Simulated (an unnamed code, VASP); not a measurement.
# Cross-check of ZnWO4 between VASP and the unnamed code, part 2 of 2

One calculation is typed for both programs; each brings its own data sets and cutoff. How far apart do they land? The cell is taken from a series of VASP runs on this material, whose earlier steps may have relaxed, scaled or displaced it; both programs get it as it stands. Other levels of theory on this material are compared in a session of their own.

VASP 6.6.1 and the unnamed code.

So far: The starting structure; the unnamed code: band structure, r2SCAN, spin-orbit coupling.

## 3. VASP: band structure, r2SCAN, spin-orbit coupling

Level of this step: r2SCAN, spin-orbit coupling, no spin polarisation; plane waves and PAW (W, Zn, O) (VASP).

The same cell, functional, mesh and smearing now go to VASP, with its own data sets and cutoff.

Lines of VASP's logs that name or quote its potential files are left out.

INCAR

```
SYSTEM = ZnWO4
PREC = Accurate
ENCUT = 460
EDIFF = 1E-06
NELM = 100
ISMEAR = 0
SIGMA = 0.03
LREAL = .FALSE.
ALGO = Normal
METAGGA = R2SCAN
LASPH = .TRUE.
LNONCOLLINEAR = .TRUE.
MAGMOM = 0 0 0 0 0 0 0 0 0 0 0 0 0 0 0 0 0 0 0 0 0 0 0 0 0 0 0 0 0 0 0 0 0 0 0 0
NBANDS = 108
GGA_COMPAT = .FALSE.
LSORBIT = .TRUE.
LMAXMIX = 4
LORBIT = 11
LWAVE = .FALSE.
LCHARG = .FALSE.
KPAR = 8
```

POSCAR

```
ZnWO4
1.0
    4.6986000000      0.0000000000      0.0000000000
    0.0000000000      5.7293000000      0.0000000000
   -0.0529884090      0.0000000000      4.9364156144
W Zn O
2 2 8
Direct
    0.0000000000      0.8174200000      0.7500000000
    0.0000000000      0.1825800000      0.2500000000
    0.5000000000      0.3160000000      0.7500000000
    0.5000000000      0.6840000000      0.2500000000
    0.2565000000      0.6223000000      0.8996000000
    0.7435000000      0.6223000000      0.6004000000
    0.7435000000      0.3777000000      0.1004000000
    0.2565000000      0.3777000000      0.3996000000
    0.2169000000      0.8949000000      0.4363000000
    0.7831000000      0.8949000000      0.0637000000
    0.7831000000      0.1051000000      0.5637000000
    0.2169000000      0.1051000000      0.9363000000
```

KPOINTS

```
Automatic mesh
0
Gamma
4 4 4
0 0 0
```

KPOINTS_OPT

```
Line mode
8
Line-mode
Reciprocal
  0.00000000   0.00000000   0.00000000 GAMMA
  0.00000000   0.00000000   0.50000000 Y

  0.00000000   0.00000000   0.50000000 Y
 -0.49494908   0.00000000   0.50558178 H

 -0.49494908   0.00000000   0.50558178 H
 -0.50000000   0.00000000   0.50000000 C

 -0.50000000   0.00000000   0.50000000 C
 -0.50000000   0.50000000   0.50000000 E

 -0.50000000   0.50000000   0.50000000 E
 -0.50505092   0.50000000   0.49441822 M1

 -0.50505092   0.50000000   0.49441822 M1
 -0.50000000   0.50000000   0.00000000 A

 -0.50000000   0.50000000   0.00000000 A
 -0.50000000   0.00000000   0.00000000 X

 -0.50000000   0.00000000   0.00000000 X
 -0.50505092   0.00000000   0.49441822 H1

 -0.49494908   0.50000000   0.50558178 M
  0.00000000   0.50000000   0.50000000 D

  0.00000000   0.50000000   0.50000000 D
  0.00000000   0.50000000   0.00000000 Z

  0.00000000   0.00000000   0.50000000 Y
  0.00000000   0.50000000   0.50000000 D
```

Potentials, in the order of the species: W, Zn and O (PBE family, release 64).

Started as:

```console
$ mpirun -np 8 vasp_ncl
```

Numbers of over 12 decimals in the logs are rounded to 6 here.

The program printed:

```text
[banner, memory and clock lines left out]
running    8 mpi-ranks, on    1 nodes
 distrk:  each k-point on    1 cores,    8 groups
 distr:  one band on    1 cores,    1 groups

 POSCAR found type information on POSCAR W ZnO
 POSCAR found :  3 types and      12 ions
|                                                                             |
|           W    W    AA    RRRRR   N    N  II  N    N   GGGG   !!!           |
|           W    W   A  A   R    R  NN   N  II  NN   N  G    G  !!!           |
|           W    W  A    A  R    R  N N  N  II  N N  N  G       !!!           |
|           W WW W  AAAAAA  RRRRR   N  N N  II  N  N N  G  GGG   !            |
|           WW  WW  A    A  R   R   N   NN  II  N   NN  G    G                |
|           W    W  A    A  R    R  N    N  II  N    N   GGGG   !!!           |
|                                                                             |
|     For optimal performance we recommend to set                             |
|       NCORE = 2 up to number-of-cores-per-socket                            |
|     NCORE specifies how many cores store one orbital (NPAR=cpu/NCORE).      |
|     This setting can greatly improve the performance of VASP for DFT.       |
|     The default, NCORE=1 might be grossly inefficient on modern             |
|     multi-core architectures or massively parallel machines. Do your        |
|     Unfortunately you need to use the default for GW and RPA                |
|     calculations (for HF NCORE is supported but not extensively tested      |
|     yet).                                                                   |
|                                                                             |

|                                                                             |
|               ----> ADVICE to this user running VASP <----                  |
|                                                                             |
|     You enforced a specific xc type in the INCAR file but a different       |
|     [... a line on the potential file left out ...]
|     I HOPE YOU KNOW WHAT YOU ARE DOING!                                     |
|                                                                             |

 LDA part: xc-table for (None), standard interpolation
 POSCAR, INCAR and KPOINTS ok, starting setup
 FFT: planning ... GRIDC
 FFT: planning ... GRID_SOFT
 FFT: planning ... GRID
 WAVECAR not read
 entering main loop
       N       E                     dE             d eps       ncg     rms          rms(c)
DAV:   1     0.916195387134E+03    0.91620E+03   -0.36657E+04  6480   0.173E+03
DAV:   2    -0.380123816648E+02   -0.95421E+03   -0.89305E+03  6808   0.497E+02
DAV:   3    -0.221628179857E+03   -0.18362E+03   -0.17663E+03  7224   0.215E+02
DAV:   4    -0.233239439308E+03   -0.11611E+02   -0.11477E+02  7512   0.607E+01
DAV:   5    -0.233466062955E+03   -0.22662E+00   -0.22567E+00  7712   0.854E+00    0.759E+01
DAV:   6    -0.193077030494E+03    0.40389E+02   -0.54211E+01  9560   0.718E+01    0.208E+01
DAV:   7    -0.194121805264E+03   -0.10448E+01   -0.13039E+01  7488   0.218E+01    0.254E+01
DAV:   8    -0.194036778105E+03    0.85027E-01   -0.16824E+00  8004   0.175E+01    0.431E+00
DAV:   9    -0.194020081339E+03    0.16697E-01   -0.38086E-01  8844   0.130E+01    0.300E+00
DAV:  10    -0.194027614585E+03   -0.75332E-02   -0.89434E-02  7368   0.208E+00    0.520E-01
DAV:  11    -0.194027234150E+03    0.38044E-03   -0.61551E-03  9524   0.848E-01    0.388E-01
DAV:  12    -0.194027950148E+03   -0.71600E-03   -0.34831E-03  8560   0.364E-01    0.185E-01
DAV:  13    -0.194027993038E+03   -0.42890E-04   -0.57324E-04  8748   0.202E-01    0.107E-01
DAV:  14    -0.194028055385E+03   -0.62347E-04   -0.21029E-04  9072   0.298E-01    0.342E-02
DAV:  15    -0.194028041899E+03    0.13486E-04   -0.53868E-05  8640   0.983E-02    0.139E-02
DAV:  16    -0.194028035313E+03    0.65856E-05   -0.45109E-06  6728   0.117E-02    0.124E-02
DAV:  17    -0.194028026526E+03    0.87873E-05   -0.75422E-07  4032   0.140E-02    0.161E-03
DAV:  18    -0.194028026825E+03   -0.29867E-06   -0.71820E-07  3692   0.702E-03
   1 F= -.19402803E+03 E0= -.19402803E+03  d E =-.153905E-25  mag=     0.0000     0.0000     0.0000
 Start KPOINTS_OPT (optional k-point list driver)
k-point batch [1-30\88]
       N       E                     dE             ncg
DAV:   1     0.213337613298E+05   -0.29047E+05     6480
DAV:   2    -0.603322860612E+04   -0.27367E+05     6760
DAV:   3    -0.110740049950E+05   -0.50408E+04     7120
DAV:   4    -0.114046907593E+05   -0.33069E+03     7312
DAV:   5    -0.114130993872E+05   -0.84086E+01     7936
DAV:   6    -0.114133013611E+05   -0.20197E+00     7512
DAV:   7    -0.114133090910E+05   -0.77299E-02     7896
DAV:   8    -0.114133093270E+05   -0.23598E-03     7504
DAV:   9    -0.114133093398E+05   -0.12833E-04     5808
DAV:  10    -0.114133093406E+05   -0.74438E-06     4648
[...]
k-point batch [61-88\88]
       N       E                     dE             ncg
DAV:   1     0.233883740404E+05   -0.29757E+05     6048
DAV:   2    -0.220400140815E+04   -0.25592E+05     6320
DAV:   3    -0.689276754254E+04   -0.46888E+04     6624
DAV:   4    -0.719701460403E+04   -0.30425E+03     6808
DAV:   5    -0.720443955001E+04   -0.74249E+01     7472
DAV:   6    -0.720458477728E+04   -0.14523E+00     6964
DAV:   7    -0.720459018429E+04   -0.54070E-02     7360
DAV:   8    -0.720459035639E+04   -0.17210E-03     6980
DAV:   9    -0.720459036382E+04   -0.74260E-05     5364
DAV:  10    -0.720459036424E+04   -0.42615E-06     4180
```

OUTCAR, selected parts (step 3):

```text
ion  position               nearest neighbor table
   1  0.000  0.817  0.750-   5 1.80   6 1.80   9 1.92  10 1.92  11 2.14  12 2.14   2 3.24   2 3.24

  LATTYP: Found a simple monoclinic cell.
 ALAT       =     4.6986000000
 B/A-ratio  =     1.2193632146
 C/A-ratio  =     1.0506746690
 COS(beta)  =    -0.0107335688

 Subroutine GETGRP returns: Found  4 space group operations
 (whereof  2 operations were pure point group operations)

The static configuration has the point symmetry S_2 .
 The point group associated with its full space group is C_2h.

 Found     30 irreducible k-points:

   k-points           NKPTS =     30   k-points in BZ     NKDIM =     30   number of bands    NBANDS=    108

   dimension x,y,z NGX =    36 NGY =   40 NGZ =   36
   dimension x,y,z NGXF=    72 NGYF=   80 NGZF=   72

   ENCUT  =  460.0 eV  33.81 Ry    5.81 a.u.   8.22 10.02  8.63*2*pi/ulx,y,z

   NELECT =      84.0000    total number of electrons

 k-points in reciprocal lattice and weights: Automatic mesh
   0.00000000  0.00000000  0.00000000       0.016
   0.25000000  0.00000000  0.00000000       0.031
   0.50000000  0.00000000  0.00000000       0.016
   0.00000000  0.25000000  0.00000000       0.031
   0.25000000  0.25000000  0.00000000       0.062
   0.50000000  0.25000000  0.00000000       0.031
   0.00000000  0.50000000  0.00000000       0.016
   0.25000000  0.50000000  0.00000000       0.031
   0.50000000  0.50000000  0.00000000       0.016
[...]
0.25000000  0.50000000  0.50000000       0.031
   0.50000000  0.50000000  0.50000000       0.016

 average (electrostatic) potential at core
       1 -50.1498       2 -50.1498       3 -40.2150       4 -40.2150       5 -76.0686
       6 -76.0686       7 -76.0686       8 -76.0686       9 -75.7727      10 -75.7727
      11 -75.7727      12 -75.7727

 E-fermi :   1.7132

 k-point     1 :       0.0000    0.0000    0.0000
  band No.  band energies     occupation
    ...
     80       1.1208      1.00000
     81       1.1619      1.00000
     82       1.1619      1.00000
     83       1.2397      1.00000
     84       1.2397      1.00000
     85       5.0786      0.00000
     86       5.0786      0.00000
     87       5.4178      0.00000
     88       5.4178      0.00000
     89       5.5281      0.00000
    ...

 k-point     2 :       0.2500    0.0000    0.0000
  band No.  band energies     occupation
    ...
     80       0.8929      1.00000
     81       1.2415      1.00000
     82       1.2415      1.00000
     83       1.2706      1.00000
     84       1.2706      1.00000
     85       5.1684      0.00000
     86       5.1684      0.00000
     87       5.3678      0.00000
     88       5.3678      0.00000
     89       5.4163      0.00000
    ...

 k-point     3 :       0.5000    0.0000    0.0000
  band No.  band energies     occupation
    ...
     80       1.2230      1.00000
     81       1.2777      1.00000
     82       1.2777      1.00000
     83       1.2999      1.00000
     84       1.2999      1.00000
     85       5.2051      0.00000
     86       5.2051      0.00000
     87       5.2964      0.00000
     88       5.2964      0.00000
     89       5.4258      0.00000
    ...

  Total       -2.6624708     -2.2677003     -2.3051531      0.0000000      0.0000000     -0.2379437
  in kB      -32.1006394    -27.3410056    -27.7925634      0.0000000      0.0000000     -2.8688181
  external PRESSURE =     -29.0780694 kB  Pullay stress =       0.0000000 kB

  energy-cutoff  :      460.00
  volume of cell :      132.89
      direct lattice vectors                 reciprocal lattice vectors
     4.698600000  0.000000000  0.000000000     0.212829353  0.000000000  0.002284550
     0.000000000  5.729300000  0.000000000     0.000000000  0.174541392  0.000000000
    -0.052988409  0.000000000  4.936415614     0.000000000  0.000000000  0.202576136

 POSITION                                       TOTAL-FORCE (eV/Angst)
 -----------------------------------------------------------------------------------
     -0.03974      4.68324      3.70231        -0.000000     -0.246968      0.000000
     -0.01325      1.04606      1.23410        -0.000000      0.246968     -0.000000
      2.30956      1.81046      3.70231         0.000000      0.168924     -0.000000
      2.33605      3.91884      1.23410        -0.000000     -0.168924      0.000000
      1.15752      3.56534      4.44080        -0.108163      0.175449      0.008939
      3.46159      3.56534      2.96382         0.108163      0.175449     -0.008939
      3.48809      2.16396      0.49562         0.108163     -0.175449     -0.008939
      1.18402      2.16396      1.97259        -0.108163     -0.175449      0.008939
      0.99601      5.12715      2.15376        -0.097858      0.004363      0.033688
      3.67610      5.12715      0.31445         0.097858      0.004363     -0.033688
      3.64960      0.60215      2.78266         0.097858     -0.004363     -0.033688
      0.96951      0.60215      4.62197        -0.097858     -0.004363      0.033688
 -----------------------------------------------------------------------------------
    total drift:                                0.000000      0.000000      0.000000

  FREE ENERGIE OF THE ION-ELECTRON SYSTEM (eV)
  ---------------------------------------------------
  free  energy   TOTEN  =      -194.0280268247 eV

  energy  without entropy=     -194.0280268247  energy(sigma->0) =     -194.02802682

 Spin-Orbit-Coupling matrix elements
 Ion:    1  E_soc:     -0.2939412
 Ion:    2  E_soc:     -0.2939412
 Ion:    3  E_soc:     -0.0062778
 Ion:    4  E_soc:     -0.0062778
 Ion:    5  E_soc:     -0.0006676
 Ion:    6  E_soc:     -0.0006676
 Ion:    7  E_soc:     -0.0006676
 Ion:    8  E_soc:     -0.0006676
 Ion:    9  E_soc:     -0.0005865
 Ion:   10  E_soc:     -0.0005865
 Ion:   11  E_soc:     -0.0005865
 Ion:   12  E_soc:     -0.0005865

 total charge
# of ion       s       p       d       tot
------------------------------------------
    1        0.719   1.069   4.173   5.961
    2        0.719   1.069   4.173   5.961
    3        0.347   0.366   9.913  10.626
    4        0.347   0.366   9.913  10.626
    5        1.587   3.484   0.000   5.072
    6        1.587   3.484   0.000   5.072
    7        1.587   3.484   0.000   5.072
    8        1.587   3.484   0.000   5.072
    9        1.577   3.522   0.000   5.100
   10        1.577   3.522   0.000   5.100
   11        1.577   3.522   0.000   5.100
   12        1.577   3.522   0.000   5.100
--------------------------------------------------
tot         14.790  30.898  28.173  73.860

 magnetization (x)
# of ion       s       p       d       tot
------------------------------------------
    1        0.000   0.000   0.000   0.000
    2        0.000   0.000   0.000   0.000
    3        0.000   0.000   0.000   0.000
    4        0.000   0.000   0.000   0.000
    5        0.000  -0.000   0.000  -0.000
    6       -0.000   0.000   0.000   0.000
    7        0.000  -0.000   0.000  -0.000
    8       -0.000   0.000   0.000   0.000
    9       -0.000   0.000   0.000   0.000
   10        0.000  -0.000   0.000  -0.000
   11       -0.000   0.000   0.000   0.000
   12        0.000  -0.000   0.000  -0.000
--------------------------------------------------
tot         -0.000  -0.000   0.000  -0.000

 magnetization (y)
# of ion       s       p       d       tot
------------------------------------------
    1        0.000   0.000   0.000   0.000
    2        0.000   0.000   0.000   0.000
    3        0.000   0.000  -0.000   0.000
    4        0.000   0.000  -0.000   0.000
    5        0.000   0.000   0.000   0.000
    6        0.000   0.000   0.000   0.000
    7        0.000   0.000   0.000   0.000
    8        0.000   0.000   0.000   0.000
    9       -0.000  -0.000   0.000  -0.000
   10       -0.000  -0.000   0.000  -0.000
   11       -0.000  -0.000   0.000  -0.000
   12       -0.000  -0.000   0.000  -0.000
--------------------------------------------------
tot          0.000  -0.000   0.000  -0.000

 magnetization (z)
# of ion       s       p       d       tot
------------------------------------------
    1        0.000   0.000   0.000   0.000
    2        0.000   0.000   0.000   0.000
    3        0.000   0.000   0.000   0.000
    4        0.000   0.000   0.000   0.000
    5       -0.000   0.000   0.000   0.000
    6        0.000  -0.000   0.000  -0.000
    7       -0.000   0.000   0.000   0.000
    8        0.000  -0.000   0.000  -0.000
    9        0.000   0.000   0.000   0.000
   10       -0.000  -0.000   0.000  -0.000
   11        0.000   0.000   0.000   0.000
   12       -0.000  -0.000   0.000  -0.000
--------------------------------------------------
tot         -0.000   0.000   0.000   0.000

[... 3 further parts left out ...]
```

The run ends at a pressure of -2.91 GPa, with forces up to 0.25 eV/Å.

## 4. Side by side

Known differences besides the potentials themselves: spin-orbit coupling enters by fully relativistic files in the unnamed code and inside the spheres in VASP; VASP keeps PBE cores, the unnamed code makes them for the functional; the data sets hold 100 valence electrons in the unnamed code (fully relativistic PAW (standard-fr) files) and 84 in VASP; the cutoff is 500 eV in the unnamed code and 460 eV in VASP. Total energies have different zeros and are not compared.

Compared:

| quantity | unnamed code | VASP | difference |
| --- | --- | --- | --- |
| pressure (GPa) | -3.11 | -2.91 | -0.20 |
| pressure without the unnamed code's Pulay correction (GPa) | -3.23 | -2.91 | -0.32 |
| gap over the path points (eV) | 3.306 | 3.169 | +0.137 |

Forces on 7 of the 12 atoms, those with the largest forces and the largest differences (eV/Å; atoms numbered as in POSCAR):

| atom | unnamed code x, y, z | VASP x, y, z |
| --- | --- | --- |
| W1 | 0.000, -0.407, 0.000 | 0.000, -0.247, 0.000 |
| W2 | 0.000, 0.407, 0.000 | 0.000, 0.247, 0.000 |
| O5 | -0.211, 0.297, -0.038 | -0.108, 0.175, 0.009 |
| O6 | 0.211, 0.297, 0.038 | 0.108, 0.175, -0.009 |
| O7 | 0.211, -0.297, 0.038 | 0.108, -0.175, -0.009 |
| O8 | -0.211, -0.297, -0.038 | -0.108, -0.175, 0.009 |
| O9 | -0.172, -0.022, 0.135 | -0.098, 0.004, 0.034 |

Levels at points of the path, from each program's valence-band top (eV; 8 filled, then empty):

| k (reciprocal lattice) | unnamed code | VASP |
| --- | --- | --- |
| 0.000 0.000 0.000 | -0.70 -0.70 -0.35 -0.35 -0.31 -0.31 -0.25 -0.25 3.71 3.71 4.05 4.05 4.17 4.17 | -0.72 -0.72 -0.36 -0.36 -0.32 -0.32 -0.24 -0.24 3.59 3.59 3.93 3.93 4.04 4.04 |
| 0.000 0.000 0.214 | -0.65 -0.65 -0.45 -0.45 -0.27 -0.27 -0.02 -0.02 3.79 3.79 3.89 3.89 4.14 4.14 | -0.68 -0.68 -0.46 -0.46 -0.29 -0.29 -0.03 -0.03 3.67 3.67 3.77 3.77 4.03 4.03 |
| 0.000 0.000 0.429 | -0.58 -0.58 -0.49 -0.49 -0.12 -0.12 -0.05 -0.05 3.75 3.75 3.86 3.86 4.11 4.11 | -0.60 -0.60 -0.50 -0.50 -0.14 -0.14 -0.07 -0.07 3.64 3.64 3.74 3.74 3.98 3.98 |
| -0.071 0.000 0.501 | -0.52 -0.52 -0.48 -0.48 -0.11 -0.11 -0.10 -0.10 3.73 3.73 3.88 3.88 4.11 4.11 | -0.53 -0.53 -0.50 -0.50 -0.13 -0.13 -0.11 -0.11 3.61 3.61 3.76 3.76 3.99 3.99 |
| -0.283 0.000 0.503 | -0.53 -0.53 -0.50 -0.50 -0.20 -0.20 -0.15 -0.15 3.69 3.69 4.06 4.06 4.23 4.23 | -0.56 -0.56 -0.52 -0.52 -0.22 -0.22 -0.17 -0.17 3.58 3.58 3.93 3.93 4.10 4.10 |
| -0.495 0.000 0.506 | -0.41 -0.41 -0.41 -0.41 -0.22 -0.22 -0.21 -0.21 3.98 3.98 3.99 3.99 4.35 4.35 | -0.43 -0.43 -0.43 -0.43 -0.24 -0.24 -0.23 -0.23 3.86 3.86 3.87 3.87 4.22 4.22 |
| -0.496 0.000 0.504 | -0.41 -0.41 -0.41 -0.41 -0.21 -0.21 -0.21 -0.21 3.98 3.98 3.99 3.99 4.35 4.35 | -0.43 -0.43 -0.43 -0.43 -0.23 -0.23 -0.23 -0.23 3.86 3.86 3.87 3.87 4.22 4.22 |
| -0.499 0.000 0.502 | -0.41 -0.41 -0.41 -0.41 -0.21 -0.21 -0.21 -0.21 3.98 3.98 3.99 3.99 4.36 4.36 | -0.43 -0.43 -0.43 -0.43 -0.23 -0.23 -0.23 -0.23 3.86 3.86 3.87 3.87 4.23 4.23 |
| -0.500 0.000 0.500 | -0.41 -0.41 -0.41 -0.41 -0.21 -0.21 -0.21 -0.21 3.98 3.98 3.98 3.98 4.36 4.36 | -0.43 -0.43 -0.43 -0.43 -0.23 -0.23 -0.23 -0.23 3.86 3.86 3.86 3.86 4.23 4.23 |
| -0.500 0.214 0.500 | -0.55 -0.55 -0.54 -0.54 -0.25 -0.25 -0.24 -0.24 3.96 3.96 4.00 4.00 4.32 4.32 | -0.57 -0.57 -0.56 -0.56 -0.27 -0.27 -0.26 -0.26 3.84 3.84 3.88 3.88 4.19 4.19 |

The forces differ by 79 meV/Å r.m.s., which is 76.0 % of the r.m.s. force of 0.10 eV/Å (both taken over all components). Among the levels compared at these points, filled levels agree within 30 meV and empty ones within 138 meV. The unnamed code's pressure holds a Pulay correction of 0.12 GPa; VASP's holds none.

## 5. What the set-up changes

Further runs change the set-up of one program: the unnamed code's method, potentials or start, or VASP's data sets, cutoff or form of LDA. The table gives the unnamed code less VASP for each quantity, since a change that brings one quantity closer may part another.

| run | r.m.s. force difference (meV/Å) | pressure (GPa) | gap over the path points (eV) | pressure without the unnamed code's Pulay correction (GPa) |
| --- | --- | --- | --- | --- |
| as above | 79 | -0.20 | 0.14 | -0.32 |
| cores kept as stored | 85 | -0.31 | 0.14 | -0.43 |

The further unnamed-code run took 87 s on 4 threads of Intel Xeon Platinum 8559C (Emerald Rapids), shared host.

## 6. Outcome

```yaml
r_m_s_force_difference_band_structure_r2scan_spin_orbit_coupling: 79 meV/Å
difference_in_gap_over_the_path_points_band_structure_r2scan_spin_orbit_coupling: 0.14 eV
```

In words: The r.m.s. force difference is 79 meV/Å (band structure, r2SCAN, spin-orbit coupling), beyond the 12 meV/Å picked in this series as the mark of a large difference. By the marks of this series, far apart in the band structure, r2SCAN, spin-orbit coupling pair: the r.m.s. force difference, 79 meV/Å and the difference in gap over the path points, 0.14 eV. Band structure, r2SCAN, spin-orbit coupling, cores kept as stored: the difference in pressure goes from -0.20 to -0.31 GPa; the difference in pressure without the unnamed code's Pulay correction goes from -0.32 to -0.43 GPa. 15 further runs of this series are not shown here. Such differences can come from data sets, numerical settings and the points named under the comparisons, not from the functional's error against experiment.

[Lines on the potential files, build, host, timing and source positions are cut from VASP's logs without a mark.]

[Logs are printed without paths, hosts, clocks, repeated set-up lines and the standing remarks that a program may print on its own settings, such as how far it seeks lower states.]

[Hosts, paths, dates, database ids (printed as entryN), source tags and the programs' standing remarks are cut or masked in the printed files.]
